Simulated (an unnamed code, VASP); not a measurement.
## Cross-check of YZn between VASP and the unnamed code

One calculation is typed for both programs; each brings its own data sets and cutoff. How far apart do they land?

Method: plane waves, with VASP 6.6.1 beside it; relaxation of cell and atoms at PBE, in the unnamed code.

The database entry behind the starting cell differs from later determinations by our own check (rounded, about 0.2 % short), so it need not match the best structure at ambient conditions.

## 1. Starting point

Symmetry: Pm-3m, No. 221, cubic system. Conventional cell: a = 3.570 Å, b = 3.570 Å, c = 3.570 Å, α = 90.00°, β = 90.00°, γ = 90.00°. Y has 8 Zn at 3.09 Å nearest. Nearest to Zn lie 8 Y at 3.09 Å. Farther neighbours are not listed.

Coordinates:

```xyz
2
Lattice="3.5700 0.0000 0.0000 0.0000 3.5700 0.0000 0.0000 0.0000 3.5700" Properties=species:S:1:pos:R:3 pbc="T T T"
Y     0.0000    0.0000    0.0000
Zn    1.7850    1.7850    1.7850
```

## 2. VASP: relaxation of cell and atoms, PBE

The relaxed volume is the usual yardstick between codes: its relative difference is about their pressure difference at one cell divided by the bulk modulus.

Lines of VASP's logs that name or quote its potential files are left out.

Contents of INCAR:

```
SYSTEM = YZn
PREC = Accurate
ENCUT = 520
EDIFF = 1E-06
NELM = 100
ISMEAR = -1
SIGMA = 0.05
LREAL = .FALSE.
ALGO = Normal
GGA = PE
NBANDS = 17
LORBIT = 11
LWAVE = .FALSE.
LCHARG = .FALSE.
KPAR = 2
IBRION = 2
NSW = 60
ISIF = 3
EDIFFG = -0.01
```

Contents of POSCAR:

```
YZn
1.0
    3.5700000000      0.0000000000      0.0000000000
    0.0000000000      3.5700000000      0.0000000000
    0.0000000000      0.0000000000      3.5700000000
Y Zn
1 1
Direct
    0.0000000000      0.0000000000      0.0000000000
    0.5000000000      0.5000000000      0.5000000000
```

Contents of KPOINTS:

```
Automatic mesh
0
Gamma
6 6 6
0 0 0
```

Potentials, in the order of the species: Y_sv and Zn (PBE family, release 64).

On the command line:

```
> mpirun -np 2 vasp_std
```

Numbers of over 12 decimals in the logs are rounded to 6 here.

Log:

```text
[banner, memory and clock lines left out]
running    2 mpi-ranks, on    1 nodes
 distrk:  each k-point on    1 cores,    2 groups
 distr:  one band on    1 cores,    1 groups

 POSCAR found type information on POSCAR Y Zn
 POSCAR found :  2 types and       2 ions
 LDA part: xc-table for (Slater+PW92), standard interpolation
 POSCAR, INCAR and KPOINTS ok, starting setup
 FFT: planning ... GRIDC
 FFT: planning ... GRID_SOFT
 FFT: planning ... GRID
 WAVECAR not read
 entering main loop
       N       E                     dE             d eps       ncg     rms          rms(c)
DAV:   1     0.108684124819E+03    0.10868E+03   -0.11565E+04   680   0.157E+03
DAV:   2    -0.391356372875E+01   -0.11260E+03   -0.10989E+03   762   0.316E+02
DAV:   3    -0.861821450473E+01   -0.47047E+01   -0.46503E+01   855   0.623E+01
DAV:   4    -0.872682666695E+01   -0.10861E+00   -0.10830E+00   942   0.730E+00
DAV:   5    -0.872772563306E+01   -0.89897E-03   -0.89844E-03   864   0.638E-01    0.290E+01
DAV:   6    -0.835644786875E+01    0.37128E+00   -0.96310E-01   853   0.128E+01    0.176E+01
DAV:   7    -0.831824912851E+01    0.38199E-01   -0.60042E-01   950   0.558E+00    0.315E+00
DAV:   8    -0.830444279920E+01    0.13806E-01   -0.88682E-02   885   0.351E+00    0.749E-01
DAV:   9    -0.830106815432E+01    0.33746E-02   -0.26326E-02   769   0.131E+00    0.211E-01
DAV:  10    -0.830098546611E+01    0.82688E-04   -0.14856E-03   760   0.248E-01    0.855E-02
DAV:  11    -0.830099411726E+01   -0.86511E-05   -0.82768E-05   967   0.745E-02    0.137E-02
DAV:  12    -0.830099553412E+01   -0.14169E-05   -0.32798E-06   735   0.147E-02    0.193E-02
DAV:  13    -0.830099471131E+01    0.82280E-06   -0.18223E-06   575   0.951E-03
   1 F= -.83009947E+01 E0= -.82929348E+01  d E =-.830099E+01
 curvature:   0.00 expect dE= 0.000E+00 dE for cont linesearch  0.000E+00
 trial: gam= 0.00000 g(F)=  0.000E+00 g(S)=  0.140E-02 ort = 0.000E+00 (trialstep = 0.100E+01)
 search vector abs. value=  0.140E-02
 bond charge predicted
       N       E                     dE             d eps       ncg     rms          rms(c)
DAV:   1    -0.832899275885E+01   -0.27997E-01   -0.40038E-01   942   0.740E+00    0.126E+00
DAV:   2    -0.830466544134E+01    0.24327E-01   -0.96575E-02   707   0.412E+00    0.443E-01
DAV:   3    -0.830141243755E+01    0.32530E-02   -0.15911E-02  1058   0.941E-01    0.265E-01
DAV:   4    -0.830130628398E+01    0.10615E-03   -0.11959E-03  1176   0.245E-01    0.177E-01
DAV:   5    -0.830148092512E+01   -0.17464E-03   -0.49264E-04  1052   0.132E-01    0.445E-02
DAV:   6    -0.830149834117E+01   -0.17416E-04   -0.72337E-05  1164   0.633E-02    0.125E-02
DAV:   7    -0.830149757859E+01    0.76258E-06   -0.44051E-06   698   0.206E-02
   2 F= -.83014976E+01 E0= -.82934447E+01  d E =-.502867E-03
 trial-energy change:   -0.000503  1 .order   -0.000535   -0.001405    0.000335
 step:   0.7891(harm=  0.8076)  dis= 0.00000  next Energy=    -8.301533 (dE=-0.538E-03)
 bond charge predicted
       N       E                     dE             d eps       ncg     rms          rms(c)
DAV:   1    -0.830275645825E+01   -0.12581E-02   -0.17701E-02   934   0.154E+00    0.265E-01
DAV:   2    -0.830168109587E+01    0.10754E-02   -0.45522E-03   707   0.928E-01    0.928E-02
DAV:   3    -0.830153298827E+01    0.14811E-03   -0.69976E-04  1051   0.220E-01    0.570E-02
DAV:   4    -0.830152697038E+01    0.60179E-05   -0.60004E-05  1175   0.539E-02    0.370E-02
DAV:   5    -0.830153705864E+01   -0.10088E-04   -0.19544E-05  1104   0.256E-02    0.103E-02
DAV:   6    -0.830153940883E+01   -0.23502E-05   -0.34499E-06   939   0.120E-02    0.280E-03
DAV:   7    -0.830153943468E+01   -0.25852E-07   -0.21031E-07   354   0.352E-03
   3 F= -.83015394E+01 E0= -.82934860E+01  d E =-.544723E-03
 curvature:  -0.40 expect dE=-0.204E-07 dE for cont linesearch -0.204E-07
 trial: gam=-0.00599 g(F)=  0.167E-64 g(S)=  0.511E-07 ort = 0.847E-05 (trialstep = 0.958E+00)
 search vector abs. value=  0.102E-09
 reached required accuracy - stopping structural energy minimisation
```

Parts of OUTCAR (step 2):

```text
ion  position               nearest neighbor table
   1  0.000  0.000  0.000-   2 3.09   2 3.09   2 3.09   2 3.09   2 3.09   2 3.09   2 3.09   2 3.09

  LATTYP: Found a simple cubic cell.
 ALAT       =     3.5700000000

 Subroutine GETGRP returns: Found 48 space group operations
 (whereof 48 operations were pure point group operations)

The static configuration has the point symmetry O_h .

 Found     20 irreducible k-points:

   k-points           NKPTS =     20   k-points in BZ     NKDIM =     20   number of bands    NBANDS=     17

   dimension x,y,z NGX =    28 NGY =   28 NGZ =   28
   dimension x,y,z NGXF=    56 NGYF=   56 NGZF=   56

   ENCUT  =  520.0 eV  38.22 Ry    6.18 a.u.   6.64  6.64  6.64*2*pi/ulx,y,z

   NELECT =      23.0000    total number of electrons

 k-points in reciprocal lattice and weights: Automatic mesh
   0.00000000  0.00000000  0.00000000       0.005
   0.16666667  0.00000000  0.00000000       0.028
   0.33333333  0.00000000  0.00000000       0.028
   0.50000000  0.00000000  0.00000000       0.014
   0.16666667  0.16666667  0.00000000       0.056
   0.33333333  0.16666667  0.00000000       0.111
   0.50000000  0.16666667  0.00000000       0.056
   0.33333333  0.33333333  0.00000000       0.056
   0.50000000  0.33333333  0.00000000       0.056
[...]
0.50000000  0.50000000  0.33333333       0.028
   0.50000000  0.50000000  0.50000000       0.005

 average (electrostatic) potential at core
       1 -37.6926       2 -36.2279

 E-fermi :   3.1818

 k-point     1 :       0.0000    0.0000    0.0000
  band No.  band energies     occupation
    ...
      8      -3.7233      2.00000
      9      -3.7233      2.00000
     10      -3.7233      2.00000
     11       3.1173      1.56863
     12       3.1173      1.56863
     13       7.3697      0.00000
     14       7.3697      0.00000
     15       7.3697      0.00000
     16       7.8336      0.00000
     17       7.8336      0.00000

 k-point     2 :       0.1667    0.0000    0.0000
  band No.  band energies     occupation
    ...
      8      -3.7312      2.00000
      9      -3.7184      2.00000
     10      -3.4396      2.00000
     11       2.9197      1.98947
     12       3.2164      0.66757
     13       6.0097      0.00000
     14       6.0097      0.00000
     15       6.9557      0.00000
     16       7.3997      0.00000
     17       9.4694      0.00000

 k-point     3 :       0.3333    0.0000    0.0000
  band No.  band energies     occupation
    ...
      7      -3.7465      2.00000
      8      -3.7465      2.00000
      9      -3.7085      2.00000
     10      -2.3092      2.00000
     11       1.4854      2.00000
     12       3.4398      0.01143
     13       4.9496      0.00000
     14       4.9496      0.00000
     15       7.4594      0.00000
     16       7.4617      0.00000
    ...

  Total        0.0008402      0.0008402      0.0008402     -0.0000000      0.0000000     -0.0000000
  in kB        0.0293512      0.0293512      0.0293512     -0.0000000      0.0000000     -0.0000000
  external PRESSURE =       0.0293512 kB  Pullay stress =       0.0000000 kB

  energy-cutoff  :      520.00
  volume of cell :       45.86
      direct lattice vectors                 reciprocal lattice vectors
     3.579468209  0.000000000  0.000000000     0.279371108 -0.000000000 -0.000000000
     0.000000000  3.579468209  0.000000000    -0.000000000  0.279371108  0.000000000
     0.000000000 -0.000000000  3.579468209    -0.000000000  0.000000000  0.279371108

 POSITION                                       TOTAL-FORCE (eV/Angst)
 -----------------------------------------------------------------------------------
      0.00000      0.00000      0.00000        -0.000000      0.000000      0.000000
      1.78973      1.78973      1.78973         0.000000     -0.000000      0.000000
 -----------------------------------------------------------------------------------
    total drift:                                0.000000      0.000000      0.000000

  FREE ENERGIE OF THE ION-ELECTRON SYSTEM (eV)
  ---------------------------------------------------
  free  energy   TOTEN  =        -8.3015394347 eV

  energy  without entropy=       -8.2854326613  energy(sigma->0) =       -8.29348605

 reached required accuracy - stopping structural energy minimisation

 total charge
# of ion       s       p       d       f       tot
--------------------------------------------------
    1        2.226   6.314   0.926   0.017   9.483
    2        0.668   0.418   9.684   0.000  10.770
--------------------------------------------------
tot          2.894   6.732  10.610   0.017  20.253

[... 3 further parts left out ...]
```

CONTCAR:

```
YZn
   1.00000000000000
     3.5794682093755941    0.0000000000000000    0.0000000000000000
     0.0000000000000000    3.5794682093755941    0.0000000000000000
     0.0000000000000000   -0.0000000000000000    3.5794682093755941
  Y               Zn
     1     1
Direct
     0.0000000000000000    0.0000000000000000    0.0000000000000000
     0.5000000000000000    0.5000000000000000    0.5000000000000000
```

This run has no spin polarisation. Its electron count is odd, so without a moment it is a metal by construction. The run keeps the 48 symmetry operations of its start, so it cannot find a distortion of lower symmetry.

## 3. The unnamed code: relaxation of cell and atoms, PBE

The unnamed code runs on its default PAW (the set named soft_2) files.

The same cell, functional, mesh and smearing now go to the unnamed code, which takes its cutoff from its data sets.

Contents of input.yaml:

```yaml
crystal:
  lattice:
    - [3.57, 0.0, 0.0]
    - [0.0, 3.57, 0.0]
    - [0.0, 0.0, 3.57]
  atoms:
    - { symbol: "Y", position: [0.0, 0.0, 0.0] }
    - { symbol: Zn, position: [0.5, 0.5, 0.5] }
hamiltonian:
  xc: pbe
  pseudopotentials: { kind: paw }
kpoints:
  mp_grid: { grid: [6, 6, 6] }
scf:
  occupations: { method: fermi_dirac, width: 0.05 }
relax:
  f_tol: 0.01
  max_steps: 60
  cell: { stress_tol: 0.05 }
output:
  forces: true
  stress: true
```

On the command line:

```
> dft run input.yaml --threads 4 --pin off --max-ram 9216MiB --backend cpu --events-out ev --progress --plain --runs-dir out
```

Log:

```text
Engine: dft, x86_64-unknown-linux-gnu
Pseudopotentials: kind: paw
Pseudopotential: Y, paw, valence charge 11, recommended cutoff 420 eV (normal), Y.paw
Pseudopotential: Zn, paw, valence charge 12, recommended cutoff 420 eV (normal), Zn.paw
Functional definition: PBE
  parameter kappa = 0.804
  parameter beta = 0.066725
  exchange = pbe_x(kappa = kappa, mu = beta*pi^2/3)
  correlation = pbe_c(beta = beta)
Crystal: 2 atoms, lattice volume = 45.499 Å³
Basis set: ecut = 420 eV, 895 PW (Γ), exchange–correlation on 48×48×48 points (8 copies of the dense FFT grid, shifted against one another)
Bands: 16, of which v1, the nominal top of the filled ones, is band 12 counted from 1 (11 counted from 0)
Symmetry: 48 space group operations
Space group: Pm-3m (ITA 221), of the structure as read, at distance tolerance 3.6e-5 Å
k-points: 20 of 216
Non-local potential: Y, projectors of the file, l = 0: 3, l = 1: 2, l = 2: 2, l = 3: 1
Non-local potential: Zn, projectors of the file, l = 0: 2, l = 1: 2, l = 2: 3, l = 3: 1
PAW form: soft (Blöchl's): semilocal exchange-correlation on the pseudo side does not see the compensation charge
PAW one-centre angular grid: Y, 590 points (default); XC on 64 Gauss nodes
PAW one-centre angular grid: Zn, 590 points (default); XC on 64 Gauss nodes
Initial density: superposition of atomic densities (neutral atoms: chi_scale 0, normalization atom), corrected by the library's trained network
Initial wavefunctions: pseudopotential atomic-orbital guess
Functional: x = pbe(κ = 0.804, μ = 0.219515), c = pbe(β = 0.066725)
SCF iter   1: F=—  HF=-7168.458567 eV  |F-HF|=—  |Δ(HF+E_count)|=         —  Δρ=2.33e-3  dr2=1.96e-3  ethr=1.77e-3  ⟨swp⟩=5.7  Hψ=1555  notcnv=0
preconditioner: auto → none  [metal: Δε(μ)=0.081 eV  Ē_g=13.035 eV  σ=0.050 eV  W_gap=0.36  n_scr=6 (ndim 8)  ℏωp=25.2 eV  f_vac=0.000  D(μ)=1.95/eV (n_scr^D=18)  sad-step TF]
SCF iter   2: F=—  HF=-7168.457866 eV  |F-HF|=—  |Δ(HF+E_count)|=   7.01e-4  Δρ=1.36e-3  dr2=6.40e-4  ethr=8.54e-6  ⟨swp⟩=2.5  Hψ=676  notcnv=0
SCF iter   3: F=—  HF=-7168.458016 eV  |F-HF|=—  |Δ(HF+E_count)|=   1.50e-4  Δρ=9.15e-4  dr2=2.37e-4  ethr=2.78e-6  ⟨swp⟩=2.0  Hψ=473  notcnv=0
SCF iter   4: F=—  HF=-7168.457898 eV  |F-HF|=—  |Δ(HF+E_count)|=   1.18e-4  Δρ=1.89e-4  dr2=7.92e-6  ethr=1.03e-6  ⟨swp⟩=2.0  Hψ=435  notcnv=0
SCF iter   5: F=—  HF=-7168.457914 eV  |F-HF|=—  |Δ(HF+E_count)|=   1.53e-5  Δρ=3.49e-5  dr2=3.60e-7  ethr=3.44e-8  ⟨swp⟩=2.6  Hψ=564  notcnv=0
SCF iter   6: F=-7168.457914 eV  HF=-7168.457914 eV  |F-HF|=1.19e-9  |Δ(HF+E_count)|=   9.28e-9  Δρ=8.99e-6  dr2=1.96e-8  ethr=4.35e-10  ⟨swp⟩=4.0  Hψ=1064  notcnv=0
SCF 1 converged in 6 iterations: F = -7168.457914 eV  dr2 = 1.96e-8
  greatest PAW one-centre occupation: 0.993 electrons in one spin orbital (limit 2), on the Y atom at site 0 (counted from 0), in its partial waves of l = 0
relax step   1: F+E_penalty+E_count = -7168.45791369 eV  Δ(F+E_penalty+E_count) = +0.000e0 eV  max|allowed force component| = 1.417e-29 eV/Å  Δτ_max = 0.0000 Å  P = +0.500 GPa  Ω = 45.499 Å³  (6 SCF iters, dr2 threshold 1.00e-7 eV, accepted)
[...]
relax step   2: F+E_penalty+E_count = -7168.45829986 eV  Δ(F+E_penalty+E_count) = -3.862e-4 eV  max|allowed force component| = 1.972e-30 eV/Å  Δτ_max = 0.0000 Å  P = -0.190 GPa  Ω = 46.010 Å³  energy of the carried Pulay correction = -9.751e-5 eV  (4 SCF iters, dr2 threshold 2.00e-7 eV, accepted)
[...]
relax step   3: F+E_penalty+E_count = -7168.45841223 eV  Δ(F+E_penalty+E_count) = -1.124e-4 eV  max|allowed force component| = 1.657e-29 eV/Å  Δτ_max = 0.0000 Å  P = -0.003 GPa  Ω = 45.868 Å³  energy of the carried Pulay correction = -7.058e-5 eV  (4 SCF iters, dr2 threshold 9.00e-8 eV, accepted)
[...]
relax step   4: F+E_penalty+E_count = -7168.45848676 eV  Δ(F+E_penalty+E_count) = -7.453e-5 eV  max|allowed force component| = 1.959e-29 eV/Å  Δτ_max = 0.0000 Å  P = -0.002 GPa  Ω = 45.868 Å³  stress off target by 2.30e-3 GPa  SCF on the basis re-selected at this cell (its energy is not comparable with the rows above)  (5 SCF iters)
basis re-selected at this cell: Δ(F+E_penalty+E_count) = -7.453e-5 eV, ΔP = +0.000 GPa vs the last step (what re-selecting the basis moved, of the pressure what is left beyond the Pulay correction that the steps carried, after the strain that the cell walked since its last selection, with what the two solves' SCF thresholds leave and, on support functions, any second-order correction that the steps lacked; it is no m [...]
SCF converged after 5 iterations
Free energy (F): -7168.458487 eV
Harris-Foulkes:  -7168.458487 eV  (|F-HF|=2.73e-12)
Internal energy: -7168.442381 eV  (E = F + TS)
E sigma→0 (E₀):  -7168.450434 eV
Entropy (-TS):   -0.016106 eV (-8.053 meV/atom)
Fermi energy:    10.333831 eV
--- Per-component energies (eV) ---
  E_band       = -65.779828
  E_kinetic    = 436.034825
  E_local      = -2263.702378  (includes V_loc(G=0)·N_el)
  E_nonlocal   = 658.237493
  E_hartree    = 898.767695
  E_xc         = -311.438096
  E_vxc        = -252.105742  (∫ρ·V_xc dr)
  E_paw        = -4648.231705  (= ΣΔE_a)
  E_vpaw       = -441.779065  (= ΣTr[D̂ρ^β])
  E_aug_tail   = -0.000360  (compensation charges beyond the density's cutoff)
  E_ewald      = -1938.109856
  E_smearing   = -0.016106  (= −TS)
  E_closure    = 0.000000  (closes the sum)
  Σ components = -7168.458487   (vs F -7168.458487, Δ=0.00e0)
--- Forces (eV/Å), atoms counted from 1 ---
  atom   1  Y     -0.00000000     0.00000000    -0.00000000
  atom   2  Zn     0.00000000    -0.00000000     0.00000000
  max |Σ_I F_I| component: 3.66e-29 eV/Å
--- Stress (GPa, compression-positive) ---
       -0.002298      -0.000000      -0.000000
       -0.000000      -0.002298       0.000000
       -0.000000       0.000000      -0.002298
  P = ⅓ Tr σ = -0.0023 GPa (-0.023 kbar)
--- Relaxed structure (3 steps of the walk, 3 accepted, 1 SCFs on fresh bases) ---
  F+E_penalty+E_count = -7168.45848676 eV   max|allowed force component| = 1.959e-29 eV/Å   (the final SCF, on the basis selected at the relaxed cell)
  cell:  # Å, volume = 45.8684 Å³
    - [3.579628, 0, 0]
    - [0, 3.579628, 0.0]
    - [0, 0, 3.579628]
  atoms:
    - { symbol: Y, position: [0, 0, 0.0] }
    - { symbol: Zn, position: [0.500000, 0.500000, 0.500000] }
```

It took 0.97 s on 4 threads of Intel Xeon Platinum 8375C at 2.90GHz (Ice Lake), shared host; peak memory 0.37 GiB.

## 4. Side by side

Known differences besides the potentials themselves: both relaxations stop at a tolerance, which leaves soft axes loose, and VASP keeps its plane-wave basis; the cutoff is 420 eV in the unnamed code and 520 eV in VASP; VASP leaves aspherical gradient terms in its spheres out (LASPH is not set), the unnamed code keeps them; the unnamed code adds a Pulay correction to the stress that steers its cell, VASP none. Total energies have different zeros and are not compared.

Compared:

```tsv
quantity	unnamed code	VASP	difference
volume (Å³)	45.87	45.86	+0.01 %
edge a after relaxation, in the typed setting (Å)	3.580	3.579	+0.00 %
```

The walks stopped with 0.00 GPa left in the unnamed code and 0.00 GPa in VASP; each walk ends within a tolerance, so the volume difference is uncertain by about these residues over the bulk modulus, most in soft cells.

## 5. What came out

```json
{
 "difference in volume (relaxation of cell and atoms, PBE)": "0.013 %"
}
```

The difference in volume is 0.013 % (relaxation of cell and atoms, PBE), within the 1.2 % picked in this series as the mark of a large difference, as far as the stopping tolerances let one tell. How closely two codes agree says nothing of how well the functional describes the real material.

[Lines on the potential files, build, host, timing and source positions are cut from VASP's logs without a mark.]

[Logs are printed without paths, hosts, clocks, repeated set-up lines and the standing remarks that a program may print on its own settings, such as how far it seeks lower states.]

[Hosts, paths, dates, database ids (printed as entryN), source tags and the programs' standing remarks are cut or masked in the printed files.]
